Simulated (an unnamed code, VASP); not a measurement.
# Cross-check of SiC between VASP and the unnamed code, part 2 of 3

Wanted: the spread between two codes on one cell, functional and k mesh. The cell is taken from a series of runs on this material, whose earlier steps may have relaxed, scaled, displaced or heated it; both programs get it as it stands.

VASP 6.6.1 and the unnamed code.

So far: Set-up; the unnamed code: zone-centre phonons, LDA.

### Step 3. VASP: zone-centre phonons, LDA

Level of this step: LDA; plane waves and PAW (C, Si) (VASP).

The same cell, functional (in two slightly different forms) and mesh now go to VASP, with its own data sets.

Lines of VASP's logs that name or quote its potential files are left out.

File INCAR:

```
SYSTEM = SiC
PREC = Accurate
ENCUT = 600
EDIFF = 1E-08
NELM = 120
ISMEAR = 0
SIGMA = 0.01
LREAL = .FALSE.
ALGO = Normal
GGA = PW92
NBANDS = 24
LORBIT = 11
LWAVE = .FALSE.
LCHARG = .FALSE.
ISIF = 2
IBRION = 8
LEPSILON = .TRUE.
LASPH = .TRUE.
GGA_COMPAT = .FALSE.
EFERMI = MIDGAP
KPAR = 2
```

File POSCAR:

```
SiC
1.0
    2.9667477015      0.0000000000      0.0000000000
   -1.4833738508      2.5692788761      0.0000000000
    0.0000000000      0.0000000000     10.0811377809
C Si
4 4
Direct
    0.6666666666      0.3333333332      0.7510159359
    0.3333333332      0.6666666666      0.2510159359
    0.9999999999      0.9999999999      0.5015091404
    0.9999999999      0.9999999999      0.0015091404
    0.6666666666      0.3333333332      0.9367507650
    0.3333333332      0.6666666666      0.4367507650
    0.9999999999      0.9999999999      0.6867231586
    0.9999999999      0.9999999999      0.1867231586
```

File KPOINTS:

```
Automatic mesh
0
Gamma
9 9 4
0 0 0
```

Potentials, in the order of the species: C and Si (LDA family, release 64).

On the command line:

```bash
> mpirun -np 2 vasp_std
```

What it wrote:

```text
[banner, memory and clock lines left out]
running    2 mpi-ranks, on    1 nodes
 distrk:  each k-point on    1 cores,    2 groups
 distr:  one band on    1 cores,    1 groups

 POSCAR found type information on POSCAR C Si
 POSCAR found :  2 types and       8 ions
|                                                                             |
|               ----> ADVICE to this user running VASP <----                  |
|                                                                             |
|     You enforced a specific xc type in the INCAR file but a different       |
|     [... a line on the potential file left out ...]
|     I HOPE YOU KNOW WHAT YOU ARE DOING!                                     |
|                                                                             |

 LDA part: xc-table for (Slater(with rela. corr.)+PW92), standard interpolation
 POSCAR, INCAR and KPOINTS ok, starting setup
 FFT: planning ... GRIDC
 FFT: planning ... GRID_SOFT
 FFT: planning ... GRID
 WAVECAR not read
 entering main loop
       N       E                     dE             d eps       ncg     rms          rms(c)
DAV:   1     0.806181391389E+02    0.80618E+02   -0.16206E+04  1728   0.136E+03
DAV:   2    -0.685491194965E+02   -0.14917E+03   -0.13855E+03  2464   0.214E+02
DAV:   3    -0.753689589070E+02   -0.68198E+01   -0.67833E+01  2288   0.442E+01
DAV:   4    -0.754525106311E+02   -0.83552E-01   -0.83488E-01  2224   0.594E+00
DAV:   5    -0.754540204029E+02   -0.15098E-02   -0.15095E-02  2272   0.752E-01    0.198E+01
DAV:   6    -0.667541018147E+02    0.86999E+01   -0.24578E+01  2168   0.228E+01    0.920E+00
DAV:   7    -0.664066587999E+02    0.34744E+00   -0.25105E+00  2376   0.757E+00    0.353E+00
DAV:   8    -0.663352580001E+02    0.71401E-01   -0.15938E-01  2040   0.197E+00    0.114E+00
DAV:   9    -0.663245852770E+02    0.10673E-01   -0.19996E-02  2248   0.774E-01    0.164E-01
DAV:  10    -0.663246437052E+02   -0.58428E-04   -0.98684E-04  2160   0.184E-01    0.824E-02
DAV:  11    -0.663246505267E+02   -0.68215E-05   -0.37440E-05  2264   0.394E-02    0.290E-02
DAV:  12    -0.663246460069E+02    0.45198E-05   -0.72198E-06  2160   0.148E-02    0.945E-03
DAV:  13    -0.663246452599E+02    0.74701E-06   -0.28590E-06  2232   0.808E-03    0.105E-03
DAV:  14    -0.663246452886E+02   -0.28697E-07   -0.11977E-07  2184   0.218E-03    0.596E-04
DAV:  15    -0.663246452941E+02   -0.55370E-08   -0.55286E-09  1640   0.438E-04
   1 F= -.66324645E+02 E0= -.66324645E+02  d E =0.000000E+00
 Linear response reoptimize wavefunctions to high precision
DAV:   1    -0.663246452946E+02   -0.50932E-09   -0.87151E-10  1512   0.192E-04
DAV:   2    -0.663246452946E+02   -0.13642E-11   -0.16142E-10  1376   0.781E-05
 Linear response G [H, r] |phi>, progress :
  Direction:   1
       N       E                     dE             d eps       ncg     rms
RMM:   1    -0.150023454256E+03   -0.15002E+03    0.34206E+01  4466   0.744E+01
RMM:   2    -0.102936072832E+03    0.47087E+02   -0.15311E+01  2946   0.219E+01
RMM:   3    -0.103065373033E+03   -0.12930E+00   -0.26394E-01  3112   0.284E+00
RMM:   4    -0.103068114065E+03   -0.27410E-02   -0.51574E-03  3282   0.468E-01
RMM:   5    -0.103068425340E+03   -0.31127E-03    0.65916E-04  3254   0.975E-02
RMM:   6    -0.103068515541E+03   -0.90202E-04    0.30208E-04  3345   0.279E-02
RMM:   7    -0.103068534534E+03   -0.18992E-04    0.14691E-04  3280   0.127E-02
RMM:   8    -0.103068538414E+03   -0.38808E-05    0.52607E-05  3369   0.920E-03
RMM:   9    -0.103068537947E+03    0.46760E-06   -0.35683E-04  3140   0.834E-03
RMM:  10    -0.103068539314E+03   -0.13676E-05    0.26122E-05  2730   0.818E-03
RMM:  11    -0.103068543268E+03   -0.39538E-05    0.16452E-04  2510   0.794E-03
RMM:  12    -0.103068544488E+03   -0.12193E-05    0.19983E-04  2447   0.788E-03
 Linear response G [H, r] |phi>, progress :
  Direction:   2
       N       E                     dE             d eps       ncg     rms
RMM:   1    -0.172109061421E+03   -0.17211E+03   -0.30960E+02  4360   0.707E+01
RMM:   2    -0.129778207346E+03    0.42331E+02   -0.12001E+01  2932   0.197E+01
RMM:   3    -0.129867568388E+03   -0.89361E-01   -0.25557E-01  3065   0.237E+00
RMM:   4    -0.129863151850E+03    0.44165E-02   -0.18069E-02  3280   0.363E-01
RMM:   5    -0.129862148808E+03    0.10030E-02   -0.30791E-03  3258   0.683E-02
RMM:   6    -0.129861900186E+03    0.24862E-03   -0.39680E-04  3325   0.196E-02
RMM:   7    -0.129861845363E+03    0.54823E-04    0.16502E-04  3277   0.104E-02
RMM:   8    -0.129861837098E+03    0.82647E-05    0.31141E-04  3308   0.864E-03
RMM:   9    -0.129861835022E+03    0.20762E-05    0.85539E-04  3058   0.830E-03
RMM:  10    -0.129861829669E+03    0.53528E-05    0.19154E-04  2601   0.822E-03
RMM:  11    -0.129861840006E+03   -0.10337E-04   -0.29796E-05  2395   0.813E-03
 Linear response G [H, r] |phi>, progress :
[...]
force on displaced ion       1 direction 3 :   0.000  -0.000 -29.378
 Born effective charge ion    1 direction 3 :   0.000   0.000  -2.798
 Linear response progress:
  Degree of freedom:   3/  8
       N       E                     dE             d eps       ncg     rms          rms(c)
RMM:   1    -0.130363236116E+00   -0.13036E+00    0.54877E-02 16545   0.172E+00
RMM:   2    -0.126268966340E+00    0.40943E-02   -0.50180E-03 12597   0.374E-01    0.228E-01
[...]
Born effective charge ion    3 direction 3 :  -0.000   0.000  -2.858
 Linear response progress:
  Degree of freedom:   5/  8
       N       E                     dE             d eps       ncg     rms          rms(c)
RMM:   1    -0.181961762571E-01   -0.18196E-01   -0.61651E-03 18697   0.794E-01
RMM:   2    -0.150162201335E-01    0.31800E-02   -0.10448E-03 12841   0.205E-01    0.143E-01
RMM:   3    -0.149113011894E-01    0.10492E-03    0.17970E-04 13456   0.580E-02    0.815E-02
RMM:   4    -0.150156425268E-01   -0.10434E-03    0.16915E-04 12968   0.555E-02    0.883E-03
RMM:   5    -0.150225943580E-01   -0.69518E-05   -0.46445E-05 13717   0.115E-02    0.229E-03
RMM:   6    -0.150206412220E-01    0.19531E-05   -0.19155E-06 14150   0.152E-03    0.911E-04
RMM:   7    -0.150194705184E-01    0.11707E-05    0.11197E-06 14317   0.414E-04    0.112E-04
RMM:   8    -0.150193482821E-01    0.12224E-06   -0.36222E-07 14347   0.146E-04    0.256E-05
RMM:   9    -0.150193884541E-01   -0.40172E-07   -0.17805E-08 14598   0.762E-05    0.362E-06
RMM:  10    -0.150193904967E-01   -0.20426E-08    0.49939E-09 14688   0.553E-05    0.183E-06
 first order change of Fermi-energy  -0.41716E+00
 force on displaced ion       5 direction 1 : -23.359  -0.000  -0.000
 Born effective charge ion    5 direction 1 :   2.712  -0.000   0.000
 Linear response progress:
  Degree of freedom:   6/  8
       N       E                     dE             d eps       ncg     rms          rms(c)
RMM:   1    -0.495586799013E-01   -0.49559E-01    0.44552E-02  5701   0.130E+00
RMM:   2    -0.382668980490E-01    0.11292E-01   -0.35105E-03  3437   0.404E-01    0.172E-01
RMM:   3    -0.376524621390E-01    0.61444E-03   -0.11096E-03  3693   0.127E-01    0.952E-02
RMM:   4    -0.374434954179E-01    0.20897E-03   -0.91756E-04  3809   0.838E-02    0.315E-02
RMM:   5    -0.374103273098E-01    0.33168E-04   -0.25053E-04  3827   0.276E-02    0.732E-03
RMM:   6    -0.374119738950E-01   -0.16466E-05   -0.70036E-05  3673   0.957E-03    0.291E-03
RMM:   7    -0.374065520035E-01    0.54219E-05   -0.71690E-06  3748   0.308E-03    0.875E-04
RMM:   8    -0.374075218749E-01   -0.96987E-06    0.15941E-06  3796   0.102E-03    0.274E-04
RMM:   9    -0.374075219052E-01   -0.30243E-10    0.18577E-06  3841   0.268E-04    0.134E-04
RMM:  10    -0.374078558727E-01   -0.33397E-06   -0.29787E-07  3816   0.197E-04    0.223E-05
RMM:  11    -0.374077618496E-01    0.94023E-07    0.39236E-07  3834   0.113E-04    0.758E-06
RMM:  12    -0.374077335111E-01    0.28339E-07    0.46784E-07  3900   0.828E-05    0.424E-06
RMM:  13    -0.374078080782E-01   -0.74567E-07   -0.25392E-07  3915   0.767E-05    0.715E-07
RMM:  14    -0.374078259547E-01   -0.17876E-07   -0.12150E-07  3430   0.746E-05    0.286E-07
RMM:  15    -0.374078501453E-01   -0.24191E-07   -0.63686E-07  2671   0.740E-05    0.108E-07
RMM:  16    -0.374078442461E-01    0.58992E-08   -0.58359E-07  2566   0.739E-05    0.253E-08
 first order change of Fermi-energy  -0.25888E+00
 force on displaced ion       5 direction 3 :  -0.000  -0.000 -33.306
 Born effective charge ion    5 direction 3 :   0.000  -0.000   2.718
 Linear response progress:
  Degree of freedom:   7/  8
       N       E                     dE             d eps       ncg     rms          rms(c)
RMM:   1    -0.183386069518E-01   -0.18339E-01   -0.65445E-03 18508   0.799E-01
RMM:   2    -0.151140670652E-01    0.32245E-02   -0.17276E-03 12841   0.208E-01    0.142E-01
RMM:   3    -0.150134705978E-01    0.10060E-03   -0.44388E-04 13431   0.583E-02    0.814E-02
RMM:   4    -0.151131901463E-01   -0.99720E-04   -0.41266E-04 12941   0.554E-02    0.870E-03
RMM:   5    -0.150551585002E-01    0.58032E-04    0.24165E-05 13746   0.115E-02    0.233E-03
RMM:   6    -0.150603029656E-01   -0.51445E-05   -0.32586E-06 14151   0.156E-03    0.912E-04
RMM:   7    -0.150594087950E-01    0.89417E-06   -0.16538E-06 14336   0.418E-04    0.129E-04
RMM:   8    -0.150590072633E-01    0.40153E-06   -0.55716E-07 14355   0.150E-04    0.266E-05
RMM:   9    -0.150590800865E-01   -0.72823E-07   -0.49112E-07 14586   0.771E-05    0.396E-06
RMM:  10    -0.150590860027E-01   -0.59162E-08   -0.47341E-07 14718   0.563E-05    0.201E-06
RMM:  11    -0.150590894613E-01   -0.34586E-08   -0.56992E-07 14020   0.516E-05    0.648E-07
RMM:  12    -0.150590857427E-01    0.37186E-08   -0.53472E-07 11474   0.492E-05    0.169E-07
RMM:  13    -0.150590849753E-01    0.76738E-09   -0.53247E-07  9570   0.486E-05    0.688E-08
 first order change of Fermi-energy   0.43473E+00
 force on displaced ion       7 direction 1 : -23.561  -0.001   0.000
 Born effective charge ion    7 direction 1 :   2.725  -0.000   0.000
 Linear response progress:
  Degree of freedom:   8/  8
       N       E                     dE             d eps       ncg     rms          rms(c)
RMM:   1    -0.517644430943E-01   -0.51764E-01    0.24132E-02  5717   0.131E+00
RMM:   2    -0.384562060593E-01    0.13308E-01   -0.57293E-03  3454   0.412E-01    0.173E-01
RMM:   3    -0.375970726020E-01    0.85913E-03   -0.11443E-03  3721   0.130E-01    0.957E-02
RMM:   4    -0.373521827027E-01    0.24489E-03   -0.70661E-04  3823   0.852E-02    0.322E-02
RMM:   5    -0.373497789151E-01    0.24038E-05   -0.34275E-04  3837   0.287E-02    0.771E-03
RMM:   6    -0.373537565788E-01   -0.39777E-05   -0.17236E-04  3651   0.100E-02    0.307E-03
RMM:   7    -0.373401326448E-01    0.13624E-04   -0.22654E-05  3747   0.330E-03    0.934E-04
RMM:   8    -0.373396064017E-01    0.52624E-06   -0.74335E-07  3762   0.107E-03    0.312E-04
RMM:   9    -0.373389424699E-01    0.66393E-06    0.62875E-06  3838   0.290E-04    0.146E-04
RMM:  10    -0.373392171331E-01   -0.27466E-06    0.41443E-06  3794   0.215E-04    0.226E-05
RMM:  11    -0.373390921010E-01    0.12503E-06    0.56454E-06  3851   0.124E-04    0.702E-06
RMM:  12    -0.373390379339E-01    0.54167E-07    0.67257E-06  3915   0.902E-05    0.409E-06
RMM:  13    -0.373390791371E-01   -0.41203E-07    0.67837E-06  3904   0.831E-05    0.924E-07
RMM:  14    -0.373390722208E-01    0.69163E-08    0.68339E-06  3515   0.813E-05    0.221E-07
RMM:  15    -0.373391081263E-01   -0.35905E-07    0.66416E-06  2845   0.806E-05    0.123E-07
RMM:  16    -0.373391147153E-01   -0.65890E-08    0.65411E-06  2595   0.805E-05    0.371E-08
 first order change of Fermi-energy  -0.24155E+00
 force on displaced ion       7 direction 3 :  -0.000   0.000 -33.545
 Born effective charge ion    7 direction 3 :   0.000  -0.000   2.938
 Born effective charges drift removed
 Linear response finished
```

(Part 2 of 3 ends here.)

[Lines on the potential files, build, host, timing and source positions are cut from VASP's logs without a mark.]

[Logs are printed without paths, hosts, clocks, repeated set-up lines and the standing remarks that a program may print on its own settings, such as how far it seeks lower states.]

[Hosts, paths, dates, database ids (printed as entryN), source tags and the programs' standing remarks are cut or masked in the printed files.]

[VASP runs that did not converge can be left out without a line of their own.]
